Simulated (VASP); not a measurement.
# SnBr2: band edges, masses and strain, part 10 of 11

The runs below take SnBr2 at its given cell and follow the band edges through several levels. The start is a computed cell from the Materials Project.

VASP 6.6.1, plane waves and PAW; the level of theory is named at each step.

So far, least gap on mesh and path (eV): step 3 (bands on a dense mesh) 1.75; step 12 (k-mesh 8×8×4, points per path segment 16, strain hydrostatic …) 1.74; step 14 (k-mesh 8×8×4, points per path segment 16, strain along x -0.5 %) 1.76; step 16 (k-mesh 8×8×4, points per path segment 16, strain along x 0.5 %) 1.74; step 18 (k-mesh 8×8×4, points per path segment 16, strain along y -0.5 %) 1.76.

### Step 22. Bands of the strained cell

Level of this step: PBEsol; plane waves and PAW (Sn_d, Br) (VASP).

INCAR

```
SYSTEM = SnBr2
PREC = Accurate
ENCUT = 400
EDIFF = 1E-06
NELM = 100
ISMEAR = 0
SIGMA = 0.02
LREAL = .FALSE.
ALGO = Normal
GGA = PS
NBANDS = 27
LORBIT = 11
LWAVE = .FALSE.
LCHARG = .FALSE.
KPAR = 4
ISIF = 2
```

POSCAR

```
SnBr2
1.0
    4.3298098040      0.0000000000      0.0000000000
   -2.1649049020      3.7497252830      0.0000000000
    0.0000000000      0.0000000000      6.5271054750
Sn Br
1 2
Direct
    0.0000000000      0.0000000000      0.5000000000
    0.6666666670      0.3333333330      0.2493171796
    0.3333333330      0.6666666670      0.7506828204
```

KPOINTS

```
Automatic mesh
0
Gamma
8 8 4
0 0 0
```

KPOINTS_OPT

```
Line mode
16
Line-mode
Reciprocal
  0.00000000   0.00000000   0.00000000 GAMMA
  0.50000000   0.00000000   0.00000000 M

  0.50000000   0.00000000   0.00000000 M
  0.33333333   0.33333333   0.00000000 K

  0.33333333   0.33333333   0.00000000 K
  0.00000000   0.00000000   0.00000000 GAMMA

  0.00000000   0.00000000   0.00000000 GAMMA
  0.00000000   0.00000000   0.50000000 A

  0.00000000   0.00000000   0.50000000 A
  0.50000000   0.00000000   0.50000000 L

  0.50000000   0.00000000   0.50000000 L
  0.33333333   0.33333333   0.50000000 H

  0.33333333   0.33333333   0.50000000 H
  0.00000000   0.00000000   0.50000000 A

  0.50000000   0.00000000   0.50000000 L
  0.50000000   0.00000000   0.00000000 M

  0.33333333   0.33333333   0.00000000 K
  0.33333333   0.33333333   0.50000000 H
```

The projector-augmented-wave data sets are Sn_d and Br (PBE family, release 64).

Run with:

```
$ mpirun -np 4 vasp_std
```

Log:

```text
[... set-up lines as in an earlier step ...]
 entering main loop
       N       E                     dE             d eps       ncg     rms          rms(c)
DAV:   1     0.221179966023E+03    0.22118E+03   -0.10834E+04  1935   0.925E+02
DAV:   2     0.198758437700E+02   -0.20130E+03   -0.18637E+03  1997   0.276E+02
DAV:   3    -0.942888567334E+01   -0.29305E+02   -0.28882E+02  2261   0.987E+01
DAV:   4    -0.103965277262E+02   -0.96764E+00   -0.96635E+00  2305   0.205E+01
[...]
DAV:  10    -0.101460425536E+02   -0.11939E-03   -0.26829E-04  2141   0.793E-02    0.402E-02
DAV:  11    -0.101460839669E+02   -0.41413E-04   -0.85406E-05  2215   0.505E-02    0.108E-02
DAV:  12    -0.101460836079E+02    0.35905E-06   -0.87456E-06  2314   0.165E-02
   1 F= -.10146084E+02 E0= -.10146084E+02  d E =-.251923E-17
 Start KPOINTS_OPT (optional k-point list driver)
k-point batch [1-35\144]
       N       E                     dE             ncg
DAV:   1    -0.123913799607E+04   -0.20726E+05     1949
DAV:   2    -0.824669376094E+04   -0.70076E+04     2036
DAV:   3    -0.925935318126E+04   -0.10127E+04     2232
DAV:   4    -0.929316220188E+04   -0.33809E+02     2345
DAV:   5    -0.929386421282E+04   -0.70201E+00     2575
DAV:   6    -0.929388377970E+04   -0.19567E-01     2375
DAV:   7    -0.929388517739E+04   -0.13977E-02     2885
DAV:   8    -0.929388518435E+04   -0.69574E-05     2074
DAV:   9    -0.929388518464E+04   -0.29153E-06     1703
[...]
k-point batch [141-144\144]
       N       E                     dE             ncg
DAV:   1     0.215589550028E+05   -0.33469E+04      216
DAV:   2     0.207712775532E+05   -0.78768E+03      232
DAV:   3     0.206631609759E+05   -0.10812E+03      282
DAV:   4     0.206597006871E+05   -0.34603E+01      245
DAV:   5     0.206596238397E+05   -0.76847E-01      296
DAV:   6     0.206596214322E+05   -0.24076E-02      256
DAV:   7     0.206596212421E+05   -0.19007E-03      344
DAV:   8     0.206596212415E+05   -0.59178E-06      224
```

Elapsed: 23 s, on 4 MPI ranks of Intel Xeon 6975P-C (Granite Rapids), shared host; peak memory 0.97 GiB.

Parts of OUTCAR (step 22):

```text
  Total       -0.2631951     -0.2631951     -0.0769334     -0.0000000      0.0000000      0.0000000
  in kB       -3.9792343     -3.9792343     -1.1631526     -0.0000000      0.0000000      0.0000000
  external PRESSURE =      -3.0405404 kB  Pullay stress =       0.0000000 kB

 POSITION                                       TOTAL-FORCE (eV/Angst)
 -----------------------------------------------------------------------------------
      0.00000      0.00000      3.26355        -0.000000      0.000000      0.000000
      2.16490      1.24991      1.62732         0.000000     -0.000000      0.001019
     -0.00000      2.49982      4.89979        -0.000000      0.000000     -0.001019
 -----------------------------------------------------------------------------------
    total drift:                                0.000000      0.000000      0.000000

  FREE ENERGIE OF THE ION-ELECTRON SYSTEM (eV)
  ---------------------------------------------------
  free  energy   TOTEN  =       -10.1460836079 eV

  energy  without entropy=      -10.1460836079  energy(sigma->0) =      -10.14608361

[... 2 parts as in an earlier step ...]

[... 1 further part left out ...]
[key lines of the parts left out:]
E-fermi :   1.3512
```

Electronic bands along the path, in eV, zero at the valence-band top; v1 is the highest filled band, c1 the lowest empty one:

```csv
point,v4,v3,v2,v1,c1,c2,c3,c4
Γ,-1.84,-1.84,-1.40,-1.20,1.97,3.47,3.47,6.64
0.47 of the way,-2.47,-1.64,-1.50,-0.29,2.58,3.45,3.80,6.46
M,-2.84,-1.91,-1.68,-0.50,2.69,4.01,4.67,5.55
0.47 of the way,-2.81,-1.99,-1.95,-0.40,3.26,4.08,4.60,5.90
K,-2.95,-2.12,-2.12,-0.36,4.14,4.14,4.41,6.67
0.53 of the way,-2.09,-2.04,-1.50,-0.23,3.07,3.16,3.98,6.55
Γ,-1.84,-1.84,-1.40,-1.20,1.97,3.47,3.47,6.64
0.53 of the way,-1.94,-1.77,-1.77,-0.58,1.85,3.40,3.40,7.00
A,-1.96,-1.74,-1.74,-0.30,1.74,3.34,3.34,7.46
0.47 of the way,-2.18,-2.03,-1.78,-0.36,2.70,3.79,3.83,6.56
L,-2.39,-1.89,-1.82,-0.65,2.93,4.16,4.27,6.19
0.47 of the way,-2.76,-1.73,-1.63,-0.33,3.23,3.90,4.20,6.65
H,-3.20,-1.58,-1.58,0.00,3.54,3.54,4.28,7.71
0.47 of the way,-2.40,-1.81,-1.80,-0.27,3.08,3.67,4.12,6.60
A,-1.96,-1.74,-1.74,-0.30,1.74,3.34,3.34,7.46
jump to L,-2.39,-1.89,-1.82,-0.65,2.93,4.16,4.27,6.19
0.47 of the way,-2.64,-1.79,-1.75,-0.65,2.84,4.15,4.38,5.90
M,-2.84,-1.91,-1.68,-0.50,2.69,4.01,4.67,5.55
jump to K,-2.95,-2.12,-2.12,-0.36,4.14,4.14,4.41,6.67
0.47 of the way,-3.07,-1.86,-1.86,-0.19,3.86,3.86,4.35,6.96
H,-3.20,-1.58,-1.58,0.00,3.54,3.54,4.28,7.71
```

Of the projections kept (Sn, Br), the largest for each band there; the rest of the weight can lie on other orbitals:

```csv
point,v4,v3,v2,v1,c1,c2,c3,c4
Γ,Br 0.97,Br 0.97,Br 0.95,Br 0.68,Sn 0.78,Sn 0.80,Sn 0.80,Br 0.55
M,Br 0.87,Br 0.96,Br 0.97,Br 0.67,Sn 0.66,Sn 0.68,Sn 0.53,Br 0.63
K,Br 0.81,Br 0.97,Br 0.97,Br 0.68,Sn 0.52,Sn 0.52,Sn 0.61,Br 0.77
Γ,Br 0.97,Br 0.97,Br 0.95,Br 0.68,Sn 0.78,Sn 0.80,Sn 0.80,Br 0.55
A,Br 0.91,Br 0.97,Br 0.97,Br 0.72,Sn 0.81,Sn 0.82,Sn 0.82,Br 0.61
L,Br 0.85,Br 0.97,Br 0.95,Br 0.68,Sn 0.54,Sn 0.64,Sn 0.65,Br 0.58
```

Between step 8 and this run (strain along z -0.5 %) the value for the least gap on mesh and path moves from 1.75 eV to 1.74 eV.

### Step 23. Strained cell, atoms relaxed

INCAR: that of step 22 with these lines changed.

```diff
@@ -10,3 +10,3 @@
 GGA = PS
-NBANDS = 27
+NBANDS = 20
 LORBIT = 11
@@ -15,2 +15,5 @@
 KPAR = 4
+IBRION = 2
+NSW = 30
 ISIF = 2
+EDIFFG = -0.003
```

POSCAR

```
SnBr2
1.0
    4.3298098040      0.0000000000      0.0000000000
   -2.1649049020      3.7497252830      0.0000000000
    0.0000000000      0.0000000000      6.5927045250
Sn Br
1 2
Direct
    0.0000000000      0.0000000000      0.5000000000
    0.6666666670      0.3333333330      0.2505099440
    0.3333333330      0.6666666670      0.7494900560
```

KPOINTS is that of step 22.

Run with:

```
$ mpirun -np 4 vasp_std
```

Log:

```text
[... set-up lines as in an earlier step ...]
 entering main loop
       N       E                     dE             d eps       ncg     rms          rms(c)
DAV:   1     0.218298197203E+03    0.21830E+03   -0.11540E+04  1408   0.124E+03
DAV:   2     0.153890493449E+02   -0.20291E+03   -0.19528E+03  1652   0.328E+02
DAV:   3    -0.964358755782E+01   -0.25033E+02   -0.24810E+02  1700   0.115E+02
DAV:   4    -0.104021487327E+02   -0.75856E+00   -0.75739E+00  1648   0.237E+01
[...]
DAV:  11    -0.101452903117E+02   -0.39103E-04   -0.73998E-05  1600   0.570E-02    0.602E-03
DAV:  12    -0.101452916490E+02   -0.13372E-05   -0.90080E-06  1668   0.192E-02    0.346E-03
DAV:  13    -0.101452919910E+02   -0.34205E-06   -0.65042E-07  1220   0.474E-03
   1 F= -.10145292E+02 E0= -.10145292E+02  d E =-.101453E+02
[...]
2 F= -.10145369E+02 E0= -.10145369E+02  d E =-.769311E-04
[...]
3 F= -.10145506E+02 E0= -.10145506E+02  d E =-.213950E-03
[...]
4 F= -.10145363E+02 E0= -.10145363E+02  d E =-.712939E-04
[...]
5 F= -.10145523E+02 E0= -.10145523E+02  d E =-.230619E-03
[...]
reached required accuracy - stopping structural energy minimisation
```

The job ended after 15 s (4 MPI ranks; peak memory 0.86 GiB).

OUTCAR, selected parts (step 23):

```text
  Total       -0.2791850     -0.2791850     -0.1073977      0.0000000     -0.0000000      0.0000000
  in kB       -4.1789845     -4.1789845     -1.6075835      0.0000000     -0.0000000      0.0000000
  external PRESSURE =      -3.3218508 kB  Pullay stress =       0.0000000 kB

 POSITION                                       TOTAL-FORCE (eV/Angst)
 -----------------------------------------------------------------------------------
      0.00000      0.00000      3.29635        -0.000000      0.000000     -0.000000
      2.16490      1.24991      1.65938        -0.000000     -0.000000     -0.000673
     -0.00000      2.49982      4.93332         0.000000      0.000000      0.000673
 -----------------------------------------------------------------------------------
    total drift:                                0.000000     -0.000000     -0.000000

  FREE ENERGIE OF THE ION-ELECTRON SYSTEM (eV)
  ---------------------------------------------------
  free  energy   TOTEN  =       -10.1455226104 eV

  energy  without entropy=      -10.1455226104  energy(sigma->0) =      -10.14552261

[... 2 parts as in an earlier step ...]

[... 2 further parts left out ...]
[key lines of the parts left out:]
E-fermi :   1.3189
```

### Step 24. Bands of the strained cell

INCAR: that of step 23 with these lines changed.

```diff
@@ -10,3 +10,3 @@
 GGA = PS
-NBANDS = 20
+NBANDS = 27
 LORBIT = 11
@@ -15,5 +15,2 @@
 KPAR = 4
-IBRION = 2
-NSW = 30
 ISIF = 2
-EDIFFG = -0.003
```

POSCAR

```
SnBr2
1.0
    4.3298098040      0.0000000000      0.0000000000
   -2.1649049020      3.7497252830      0.0000000000
    0.0000000000      0.0000000000      6.5927045250
Sn Br
1 2
Direct
    0.0000000000      0.0000000000      0.5000000000
    0.6666666670      0.3333333330      0.2516999771
    0.3333333330      0.6666666670      0.7483000229
```

KPOINTS is that of step 23.

KPOINTS_OPT is that of step 22.

Run with:

```
$ mpirun -np 4 vasp_std
```

Log:

```text
[... set-up lines as in an earlier step ...]
 entering main loop
       N       E                     dE             d eps       ncg     rms          rms(c)
DAV:   1     0.222929453403E+03    0.22293E+03   -0.10864E+04  1957   0.922E+02
DAV:   2     0.194103996489E+02   -0.20352E+03   -0.18943E+03  2065   0.284E+02
DAV:   3    -0.944987329981E+01   -0.28860E+02   -0.28459E+02  2277   0.979E+01
DAV:   4    -0.103969463559E+02   -0.94707E+00   -0.94589E+00  2275   0.204E+01
[...]
DAV:  10    -0.101454804952E+02   -0.12205E-03   -0.26842E-04  2136   0.788E-02    0.399E-02
DAV:  11    -0.101455220325E+02   -0.41537E-04   -0.84483E-05  2210   0.503E-02    0.105E-02
DAV:  12    -0.101455217345E+02    0.29798E-06   -0.88948E-06  2314   0.167E-02
   1 F= -.10145522E+02 E0= -.10145522E+02  d E =-.153655E-13
 Start KPOINTS_OPT (optional k-point list driver)
k-point batch [1-35\144]
       N       E                     dE             ncg
DAV:   1    -0.142093966954E+04   -0.20604E+05     1954
DAV:   2    -0.833900468903E+04   -0.69181E+04     2017
DAV:   3    -0.933179520810E+04   -0.99279E+03     2301
DAV:   4    -0.936528268822E+04   -0.33487E+02     2326
DAV:   5    -0.936596959658E+04   -0.68691E+00     2594
DAV:   6    -0.936599063447E+04   -0.21038E-01     2402
DAV:   7    -0.936599204377E+04   -0.14093E-02     2933
DAV:   8    -0.936599204994E+04   -0.61633E-05     2085
DAV:   9    -0.936599205021E+04   -0.27033E-06     1725
[...]
k-point batch [141-144\144]
       N       E                     dE             ncg
DAV:   1     0.217326988710E+05   -0.34203E+04      230
DAV:   2     0.209339831240E+05   -0.79872E+03      240
DAV:   3     0.208241278570E+05   -0.10986E+03      247
DAV:   4     0.208207773254E+05   -0.33505E+01      248
DAV:   5     0.208207016926E+05   -0.75633E-01      288
DAV:   6     0.208206997770E+05   -0.19156E-02      272
DAV:   7     0.208206996314E+05   -0.14559E-03      336
DAV:   8     0.208206996309E+05   -0.48569E-06      232
```

Run time: 30 s. Hardware: 4 MPI ranks; peak memory 0.95 GiB.

OUTCAR, selected parts (step 24):

```text
  Total       -0.2761807     -0.2761807     -0.1027717      0.0000000      0.0000000      0.0000000
  in kB       -4.1340144     -4.1340144     -1.5383401      0.0000000      0.0000000      0.0000000
  external PRESSURE =      -3.2687896 kB  Pullay stress =       0.0000000 kB

 POSITION                                       TOTAL-FORCE (eV/Angst)
 -----------------------------------------------------------------------------------
      0.00000      0.00000      3.29635         0.000000      0.000000      0.000000
      2.16490      1.24991      1.65938        -0.000000     -0.000000      0.000238
     -0.00000      2.49982      4.93332         0.000000      0.000000     -0.000238
 -----------------------------------------------------------------------------------
    total drift:                                0.000000      0.000000      0.000000

  FREE ENERGIE OF THE ION-ELECTRON SYSTEM (eV)
  ---------------------------------------------------
  free  energy   TOTEN  =       -10.1455217345 eV

  energy  without entropy=      -10.1455217345  energy(sigma->0) =      -10.14552173

[... 2 parts as in an earlier step ...]

[... 1 further part left out ...]
[key lines of the parts left out:]
E-fermi :   1.2466
```

Electronic bands along the path, in eV, zero at the valence-band top; v1 is the highest filled band, c1 the lowest empty one:

| point | v4 | v3 | v2 | v1 | c1 | c2 | c3 | c4 |
| --- | --- | --- | --- | --- | --- | --- | --- | --- |
| Γ | -1.81 | -1.81 | -1.41 | -1.16 | 1.98 | 3.48 | 3.48 | 6.60 |
| 0.47 of the way | -2.44 | -1.63 | -1.50 | -0.28 | 2.59 | 3.47 | 3.81 | 6.49 |
| M | -2.80 | -1.88 | -1.67 | -0.50 | 2.72 | 4.03 | 4.67 | 5.60 |
| 0.47 of the way | -2.79 | -1.97 | -1.91 | -0.38 | 3.28 | 4.09 | 4.60 | 5.94 |
| K | -2.94 | -2.08 | -2.08 | -0.33 | 4.13 | 4.13 | 4.42 | 6.70 |
| 0.53 of the way | -2.08 | -2.02 | -1.49 | -0.22 | 3.09 | 3.17 | 4.00 | 6.58 |
| Γ | -1.81 | -1.81 | -1.41 | -1.16 | 1.98 | 3.48 | 3.48 | 6.60 |
| 0.53 of the way | -1.92 | -1.76 | -1.76 | -0.58 | 1.87 | 3.41 | 3.41 | 6.96 |
| A | -1.94 | -1.73 | -1.73 | -0.31 | 1.76 | 3.37 | 3.37 | 7.49 |
| 0.47 of the way | -2.17 | -2.01 | -1.75 | -0.34 | 2.71 | 3.79 | 3.85 | 6.57 |
| L | -2.39 | -1.86 | -1.80 | -0.65 | 2.94 | 4.18 | 4.28 | 6.18 |
| 0.53 of the way | -2.81 | -1.70 | -1.61 | -0.25 | 3.31 | 3.84 | 4.23 | 6.78 |
| H | -3.17 | -1.59 | -1.59 | 0.00 | 3.57 | 3.57 | 4.30 | 7.72 |
| 0.53 of the way | -2.26 | -1.85 | -1.79 | -0.26 | 2.96 | 3.63 | 4.05 | 6.61 |
| A | -1.94 | -1.73 | -1.73 | -0.31 | 1.76 | 3.37 | 3.37 | 7.49 |
| jump to L | -2.39 | -1.86 | -1.80 | -0.65 | 2.94 | 4.18 | 4.28 | 6.18 |
| 0.53 of the way | -2.66 | -1.75 | -1.75 | -0.62 | 2.83 | 4.14 | 4.44 | 5.85 |
| M | -2.80 | -1.88 | -1.67 | -0.50 | 2.72 | 4.03 | 4.67 | 5.60 |
| jump to K | -2.94 | -2.08 | -2.08 | -0.33 | 4.13 | 4.13 | 4.42 | 6.70 |
| 0.47 of the way | -3.05 | -1.85 | -1.85 | -0.18 | 3.87 | 3.87 | 4.37 | 6.99 |
| H | -3.17 | -1.59 | -1.59 | 0.00 | 3.57 | 3.57 | 4.30 | 7.72 |

Of the projections kept (Sn, Br), the largest for each band there; the rest of the weight can lie on other orbitals:

```
point       v4       v3       v2       v1       c1       c2       c3       c4
    Γ  Br 0.97  Br 0.97  Br 0.95  Br 0.68  Sn 0.78  Sn 0.80  Sn 0.80  Br 0.55
    M  Br 0.87  Br 0.96  Br 0.97  Br 0.67  Sn 0.66  Sn 0.68  Sn 0.53  Br 0.63
    K  Br 0.81  Br 0.98  Br 0.98  Br 0.68  Sn 0.52  Sn 0.52  Sn 0.61  Br 0.77
    Γ  Br 0.97  Br 0.97  Br 0.95  Br 0.68  Sn 0.78  Sn 0.80  Sn 0.80  Br 0.55
    A  Br 0.91  Br 0.97  Br 0.97  Br 0.72  Sn 0.81  Sn 0.82  Sn 0.82  Br 0.60
    L  Br 0.85  Br 0.97  Br 0.96  Br 0.67  Sn 0.55  Sn 0.64  Sn 0.65  Br 0.58
```

Between step 8 and this run (strain along z 0.5 %) the value for the least gap on mesh and path moves from 1.75 eV to 1.76 eV.

### Step 25. Deformation of the gap

This step: gap under strain, PBEsol; plane waves and PAW (VASP 6.6.1).

The slopes are differences of the gaps above.

No new run; the numbers come from the runs before.

Linear strain along the axis, or along all three; slopes differ where strain splits an edge or moves it to another point. Gap under strain:

```csv
strain,gap at -0.5 % (eV),gap unstrained (eV),gap at +0.5 % (eV),slope under compression (eV per unit strain),slope under tension (eV per unit strain)
hydrostatic,1.76,1.752,1.743,-1.76,-1.8
along x,1.762,1.752,1.742,-2.02,-1.9
along y,1.762,1.752,1.742,-2.02,-1.9
along z,1.741,1.752,1.762,2.06,1.98
```

(Continued in part 11 of 11.)

[Lines on the potential files, build, host, timing and source positions are cut from VASP's logs without a mark.]

[Logs are printed without paths, hosts, clocks, repeated set-up lines and the standing remarks that a program may print on its own settings, such as how far it seeks lower states.]

[Hosts, paths, dates, database ids (printed as entryN), source tags and the programs' standing remarks are cut or masked in the printed files.]

[In band tables of VASP the shares of atoms and orbitals are scaled to a sum of 1 inside the atoms' spheres.]
